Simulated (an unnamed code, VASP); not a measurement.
## Al48Cl47O48 (V_Cl): VASP beside the unnamed code

One calculation is typed for both programs; each brings its own data sets. How far apart do they land? The cell is taken from a series of runs on this material, whose earlier steps may have relaxed, scaled, displaced or heated it; both programs get it as it stands.

Program: the unnamed code. Level of theory: plane waves, with VASP 6.6.1 beside it; PBEsol. Results are calculated unless marked as measured.

### 1. Set-up

The cell holds 143 atoms: 48 Al, 47 Cl and 48 O. Cell: a = 12.555 Å, b = 10.914 Å, c = 16.575 Å, α = 90.0°, β = 90.0°, γ = 90.0°. It derives from AlClO (AlClO (Pmmn)). Nearest the centre at fractional (0.500, 0.667, 0.349): Al33 at 2.28 Å, Al21 at 2.29 Å, O131 at 3.00 Å, Cl92 at 3.01 Å, Cl69 at 3.03 Å, O124 at 3.21 Å, O128 at 3.22 Å, O112 at 3.22 Å.

### 2. The unnamed code: single point, PBEsol

The unnamed code runs on its default PAW (the set named soft_2) files.

With cell and atoms fixed, the geometry can't cause a difference; cores, projectors, grids and the points listed under the comparison can.

File input.yaml:

```yaml
crystal:
  checkpoint: "../q0_M1.relax_smeared.run"
  host: checkpoint
basis:
  ecutwfc: 420
  xc_grid: 2
hamiltonian:
  xc: pbesol
kpoints:
  mp_grid: { grid: [1, 1, 1] }
magnetization:
  spin_polarized: true
  initial_magnetization: 1
  spin_locking: { lock_magnetization: hard }
scf:
  occupations: { method: fermi_dirac, width: 0.01 }
  max_iter: 60
output:
  forces: true
  eigenvalues: true
  charged_corrections:
    epsilon: [3.43, 2.94, 3.12]
    static_epsilon: [9.45, 5.08, 4.65]
    defect_position: [0.5, 0.666667, 0.349181]
  eigenstates: { localisation: true }
  populations: true
  efg: {}
  band_densities: [{ bands: [v1, v1] }, { bands: [c1, c1] }]
  write_density: true
  write_potential: true
  volumetric_format: npy
checkpoint:
  read: "../q0_M1.relax_smeared.run"
  write: "../q0_M1.point.run"
  compress: false
  write_wavefunctions: false
  write_every: 100000
```

Launch:

```
> dft run input.yaml --threads 4 --pin off --max-ram 7536MiB --backend cpu --events-out ev --progress --plain --runs-dir out
```

Numbers of over 12 decimals in the logs are rounded to 6 here.

The program printed:

```text
crystal.checkpoint: the structure is that of <dir>, a `relax` run, at its step 6: its result, under pbesol at a charge of 0 e; 143 atoms read, 0 with a starting moment; crystal.structure_sha256 for this input is
Engine: dft, x86_64-unknown-linux-gnu
Pseudopotentials: kind: paw
Pseudopotential: Al, paw, valence charge 3, recommended cutoff 420 eV (normal), Al.paw
Pseudopotential: Cl, paw, valence charge 7, recommended cutoff 420 eV (normal), Cl.paw
Pseudopotential: O, paw, valence charge 6, recommended cutoff 420 eV (normal), O.paw
Functional definition: PBEsol
  exchange = pbesol_x
  correlation = pbesol_c
Crystal: 143 atoms, lattice volume = 2271.178 Å³
Basis set: ecut = 420 eV, 44383 PW (Γ), exchange–correlation on 180×150×240 points (8 copies of the dense FFT grid, shifted against one another)
Bands: 524, of which v1, the nominal top of the filled ones, is band 381 counted from 1 (380 counted from 0)
Symmetry: 1 space group operations
Space group: P1 (ITA 1), of the structure as read, at distance tolerance 1.3e-4 Å
Magnetic group: BNS 1.1 (UNI 1), of the structure as read, at distance tolerance 1.3e-4 Å
k-points: 1
Non-local potential: Al, projectors of the file, l = 0: 2, l = 1: 2, l = 2: 1
Non-local potential: Cl, projectors of the file, l = 0: 2, l = 1: 2, l = 2: 2
Non-local potential: O, projectors of the file, l = 0: 2, l = 1: 2, l = 2: 1
PAW form: soft (Blöchl's): semilocal exchange-correlation on the pseudo side does not see the compensation charge
PAW frozen core: Al, regenerated for the run's functional, and the local potential with it (the file was generated under x = pbe(κ = 0.804, μ = 0.219515), c = pbe(β = 0.066725))
PAW frozen core: Cl, regenerated for the run's functional, and the local potential with it (the file was generated under x = pbe(κ = 0.804, μ = 0.219515), c = pbe(β = 0.066725))
PAW frozen core: O, regenerated for the run's functional, and the local potential with it (the file was generated under x = pbe(κ = 0.804, μ = 0.219515), c = pbe(β = 0.066725))
PAW one-centre angular grid: Al, 110 points (default); XC on 64 Gauss nodes
PAW one-centre angular grid: Cl, 110 points (default); XC on 64 Gauss nodes
PAW one-centre angular grid: O, 110 points (default); XC on 64 Gauss nodes
Initial density: read from a saved state, or passed on in memory by an earlier SCF of this step, an earlier step, the calling program or the single point that the run made first
Stability of the state it starts from, as read at its close in the collinear treatment: not read negative (Ritz values of 1 − χ₀K, real part plus size of imaginary part, from 1.0 to 1.2, by its mixing steps under no symmetry); read among states of the locked total moment alone; its run was given moments
Starting moments: Σ|m| = 1 μB on 143 of 143 sites; this step starts from the density that it was given
Initial wavefunctions: those read from a saved state, or passed on in memory by an earlier step or the calling program
Functional: x = pbesol(κ = 0.804, μ = 0.123457), c = pbesol(β = 0.046)
SCF iter   1: F=—  HF=-102175.341710 eV  |F-HF|=—  |Δ(HF+E_count)|=         —  Δρ=4.10e-7 (↑4.10e-7 ↓4.03e-7)  dr2=1.47e-8  dr2_m=5.33e-11  M=1.000 μB ∫|m|=1.032 μB  β_m=0.30  ethr=6.11e-12  ⟨swp⟩=5.5  Hψ=2488  notcnv=0
preconditioner: auto → Resta (q_TF=auto, 2.274 Å⁻¹)  ε∞=3.2  [insulator: Δε(μ)=2.615 eV  Ē_g=14.471 eV  σ=0.010 eV  W_gap=1.00  n_scr=440 (ndim 8)  ℏωp=21.5 eV  f_vac=0.110  D(μ)=0.00/eV (n_scr^D=0)  ε∞_Penn≈3.2]
spin=Collinear: Resta preconditioning applied to the charge; magnetization (m = ρ↑ − ρ↓) channel mixes plain (no charge-response kernel on spin).
SCF iter   2: F=-102175.341710 eV  HF=-102175.341710 eV  |F-HF|=9.47e-9  |Δ(HF+E_count)|=   5.08e-9  Δρ=2.86e-7 (↑2.86e-7 ↓2.76e-7)  dr2=7.66e-9  dr2_m=3.07e-11  M=1.000 μB ∫|m|=1.032 μB  ethr=1.93e-12  ⟨swp⟩=7.0  Hψ=4756  notcnv=0
SCF 1 converged in 2 iterations: F = -102175.341710 eV  dr2 = 7.66e-9
  greatest PAW one-centre occupation: 0.908 electrons in one spin orbital (limit 2), on the Cl atom at site 62 (counted from 0), in its partial waves of l = 0
SCF converged after 2 iterations
Stability checked in part: among states of this total moment the steps that led to this state did not find it unstable. No probe was made; neither looks for a lower state of another moment (fixed_total_moment; see scf.lower_state_search)
Magnetization: 1.0000 μB (381.0000 up, 380.0000 down)
Absolute magnetization: 1.0363 μB (∫|ρ↑−ρ↓|, with the PAW one-centre terms)
Spin contamination: 0.0018 ħ² per cell (⟨S²⟩ above its minimum at these occupations)
[...]
--- Löwdin populations: 143 sites ---
  site symbol       q [e]    m [muB]
     0     Al      1.8860     0.0006
     1     Al      1.8846     0.0000
     2     Cl      7.1793     0.0000
     3     Cl      7.1779     0.0000
     4      O      6.8046     0.0002
     5      O      6.8052     0.0000
     6     Al      1.8847     0.0000
     7     Al      1.8849     0.0001
     8     Cl      7.1780     0.0000
     9     Cl      7.1772     0.0001
    10      O      6.8052     0.0000
    11      O      6.8044     0.0001
    12     Al      1.8860     0.0006
    13     Al      1.8846     0.0001
    14     Cl      7.1793     0.0000
    15     Cl      7.1781     0.0000
    16      O      6.8046     0.0002
    17      O      6.8052     0.0000
    18     Al      1.8847     0.0000
    19     Al      1.8849     0.0007
    20     Cl      7.1779     0.0000
    21     Cl      7.1772     0.0000
    22      O      6.8052     0.0000
    23      O      6.8044     0.0001
[...]
135      O      6.8046     0.0002
   136      O      6.8052     0.0000
   137     Al      1.8847     0.0000
   138     Al      1.8885     0.0063
   139     Cl      7.1777     0.0000
   140     Cl      7.1772     0.0000
   141      O      6.8052     0.0000
   142      O      6.8079    -0.0001
  spilling = 0.008308 (of n_electrons = 761.000000)
--- Band densities, each state counted as filled ---
  window                                       electrons  max residual (eV)  cut levels
  bands: [v1, v1]                    1.000000 + 1.000000             2.7e-5           0
  bands: [c1, c1]                    1.000000 + 1.000000             1.2e-5           0
```

The job ended after 37 s (4 threads of Intel Xeon 6975P-C (Granite Rapids), shared host; peak memory 5.3 GiB).

### 3. VASP: single point, PBEsol

The same cell, functional, mesh and smearing now go to VASP, with its own data sets.

Lines of VASP's logs that name or quote its potential files are left out.

File INCAR:

```
SYSTEM = Al48Cl47O48
PREC = Accurate
ENCUT = 520
EDIFF = 1E-06
NELM = 200
ISMEAR = -1
SIGMA = 0.01
LREAL = Auto
ALGO = Normal
GGA = PS
NBANDS = 480
ISPIN = 2
MAGMOM = 0 0 0 0 0 0 0 0 0 0 0 0 0 0 0 0 0 0 0 0 0.04 0 0 0 0 0 0 0 0 0 0 0 0.04 0 0 0 0 0 0 0 0 0 0 0 0 0 0 0 0 0 0 0 0 0 0 0 0 0 0 0 0 0 0 0 0 0 0 0 0.02 0 0 0 0 0 0 0 0 0 0 0 0 0 0 0 0 0 0 0 0 0 0 0.02 0 0 0 0 0 0 0 0 0 0 0 0 0 0 0 0 0 0 0 0.01 0 0 0 0.01 0 0 -0 0 0 0 0 0.01 0 0 0 0.01 0 0 0.07 0 0 0 0 0 0 0 0 0 0 0 -0
LORBIT = 11
LWAVE = .FALSE.
LCHARG = .FALSE.
ISIF = 2
NUPDOWN = 1
LASPH = .TRUE.
GGA_COMPAT = .FALSE.
```

File POSCAR:

```
Al48Cl47O48
1.0
   12.5554048925      0.0000000000      0.0000000000
    0.0000000000     10.9136011772      0.0000000000
    0.0000000000      0.0000000000     16.5749539890
Al Cl O
48 47 48
Direct
    0.1247550932      0.0001176999      0.4504046067
    0.9989665012      0.1663767897      0.0495184090
[... 6 atom lines left out ...]
    0.1266822696      0.6669330766      0.4495913305
[... 3 atom lines left out ...]
    0.3748231436      0.0002028967      0.4516909584
[... 3 atom lines left out ...]
    0.3748228326      0.3336633072      0.4516910161
[... 2 atom lines left out ...]
    0.2499018813      0.5005778304      0.5503264461
    0.3801796844      0.6669318842      0.4530960917
[... 2 atom lines left out ...]
    0.2499021897      0.8332865886      0.5503253497
    0.6242243484      0.0002020435      0.4516909978
[... 3 atom lines left out ...]
    0.6242250463      0.3336629126      0.4516905438
    0.4989651162      0.4997106480      0.0494841538
[... 1 atom line left out ...]
    0.4995241487      0.4984443555      0.5531502908
    0.6188649209      0.6669318840      0.4530912250
    0.4989646699      0.8330409514      0.0494844111
[... 1 atom line left out ...]
    0.4995242449      0.8354191730      0.5531480628
[... 7 atom lines left out ...]
    0.7491452028      0.5005786918      0.5503262276
    0.8723654016      0.6669332459      0.4495936816
[... 2 atom lines left out ...]
    0.7491450657      0.8332862043      0.5503259637
[... 12 atom lines left out ...]
    0.2502224773      0.0001196119      0.3499221221
[... 3 atom lines left out ...]
    0.2502222773      0.3337368727      0.3499228851
    0.3739955361      0.4997337431      0.1505947464
[... 1 atom line left out ...]
    0.3734729183      0.4981672352      0.6530986754
    0.2590667518      0.6669272634      0.3494525250
    0.3739954268      0.8330230185      0.1505952179
[... 2 atom lines left out ...]
    0.4995219703      0.9968559480      0.3504366052
[... 3 atom lines left out ...]
    0.4995210816      0.3370099745      0.3504372074
    0.6239384949      0.4997397362      0.1505975261
[... 1 atom line left out ...]
    0.6255713256      0.4981711020      0.6530990643
    0.6239375875      0.8330171196      0.1505979505
[... 1 atom line left out ...]
    0.6255703829      0.8356826236      0.6530972352
    0.7488211320      0.0001137711      0.3499223219
[... 3 atom lines left out ...]
    0.7488207042      0.3337361379      0.3499236044
[... 3 atom lines left out ...]
    0.7399746525      0.6669274819      0.3494492330
[... 7 atom lines left out ...]
    0.1254213299      0.5006884293      0.4760157083
[... 3 atom lines left out ...]
    0.1254231374      0.8331766864      0.4760153909
[... 7 atom lines left out ...]
    0.3762507056      0.4998313753      0.4789455852
[... 3 atom lines left out ...]
    0.3762530635      0.8340330759      0.4789430099
[... 2 atom lines left out ...]
    0.2505480218      0.6669321366      0.5238497942
[... 3 atom lines left out ...]
    0.4995240075      0.0013356887      0.5252225979
    0.6227963027      0.4998313950      0.4789452951
[... 2 atom lines left out ...]
    0.4995243258      0.3325298950      0.5252236189
    0.6227940311      0.8340326086      0.4789430639
    0.4989634298      0.6663754425      0.0232704114
[... 1 atom line left out ...]
    0.4995224895      0.6669305446      0.5303572116
[... 4 atom lines left out ...]
    0.8736272955      0.5006883813      0.4760159631
[... 3 atom lines left out ...]
    0.8736254788      0.8331772570      0.4760164293
[... 2 atom lines left out ...]
    0.7485002029      0.6669323814      0.5238482216
```

File KPOINTS:

```
Automatic mesh
0
Gamma
1 1 1
0 0 0
```

The projector-augmented-wave data sets are Al, Cl and O (PBE family, release 64).

Launch:

```
> export OMP_NUM_THREADS=4
> mpirun -np 1 vasp_gam
```

The program printed:

```text
[banner, memory and clock lines left out]
running    1 mpi-ranks, on    1 nodes
[...]
Offloading initialized ...    1 GPUs detected
[...]
|                                                                             |
|               ----> ADVICE to this user running VASP <----                  |
|                                                                             |
|     You enforced a specific xc type in the INCAR file but a different       |
|     [... a line on the potential file left out ...]
|     I HOPE YOU KNOW WHAT YOU ARE DOING!                                     |
|                                                                             |

 LDA part: xc-table for (Slater+PW92), standard interpolation
 POSCAR, INCAR and KPOINTS ok, starting setup
[...]
entering main loop
       N       E                     dE             d eps       ncg     rms          rms(c)
DAV:   1     0.743943044108E+04    0.74394E+04   -0.40859E+05  1928   0.151E+03
DAV:   2    -0.160732227754E+03   -0.76002E+04   -0.73524E+04  2488   0.338E+02
DAV:   3    -0.939652840284E+03   -0.77892E+03   -0.77437E+03  2288   0.119E+02
DAV:   4    -0.960422357170E+03   -0.20770E+02   -0.20677E+02  2304   0.212E+01
[...]
DAV:  17    -0.882725249439E+03   -0.13131E-04   -0.28836E-05  2168   0.891E-03    0.193E-02
DAV:  18    -0.882725249967E+03   -0.52798E-06   -0.21036E-05  2488   0.751E-03    0.765E-03
DAV:  19    -0.882725250595E+03   -0.62826E-06   -0.37538E-06  2056   0.304E-03
   1 F= -.88272525E+03 E0= -.88272525E+03  d E =-.170034E-11  mag=     0.9966
```

Parts of OUTCAR (step 3):

```text
 magnetization (x)
# of ion       s       p       d       tot
------------------------------------------
    1        0.000   0.000   0.000   0.000
    2        0.000   0.000   0.000   0.000
    3        0.000   0.000   0.000   0.000
    4        0.000   0.000   0.000   0.000
    5        0.000   0.000   0.000   0.000
    6        0.000   0.000   0.000   0.000
[...]
141        0.000  -0.000   0.000   0.000
  142        0.000  -0.000   0.000   0.000
  143        0.000  -0.000   0.000  -0.000
--------------------------------------------------
tot          0.104   0.208   0.000   0.312
```

The run ends at a pressure of -0.04 GPa, with forces up to 0.029 eV/Å.

### 4. Differences

Known differences besides the potentials themselves: VASP starts from the moments at which the unnamed code ended; the cutoff is 420 eV in the unnamed code and 520 eV in VASP (PREC = Accurate, projectors in real space); the unnamed code makes its cores anew for this functional, VASP keeps those of its PBE data sets; site moments are counted in spheres of each program's own size. Total energies have different zeros and are not compared.

Both answers:

```tsv
quantity	unnamed code	VASP	difference
total moment, fixed by the input (μB)	1.00	1.00	0.00
moment on Al21 (μB)	0.04	0.07	-0.03
moment on Al33 (μB)	0.04	0.07	-0.03
moment on O131 (μB)	0.07	0.07	0.00
```

The largest component of a force difference here is 27 meV/Å.

### 5. Outcome

```yaml
difference_in_moment_on_al21_single_point_pbesol: -0.034 μB
r_m_s_force_difference_single_point_pbesol: 8.1 meV/Å
```

The r.m.s. force difference is 8.1 meV/Å (single point, PBEsol), within the 12 meV/Å picked in this series as the mark of a large difference. How closely two codes agree says nothing of how well the functional describes the real material.

[Lines on the potential files, build, host, timing and source positions are cut from VASP's logs without a mark.]

[Logs are printed without paths, hosts, clocks, repeated set-up lines and the standing remarks that a program may print on its own settings, such as how far it seeks lower states.]

[Hosts, paths, dates, database ids (printed as entryN), source tags and the programs' standing remarks are cut or masked in the printed files.]

[VASP runs that did not converge can be left out without a line of their own.]
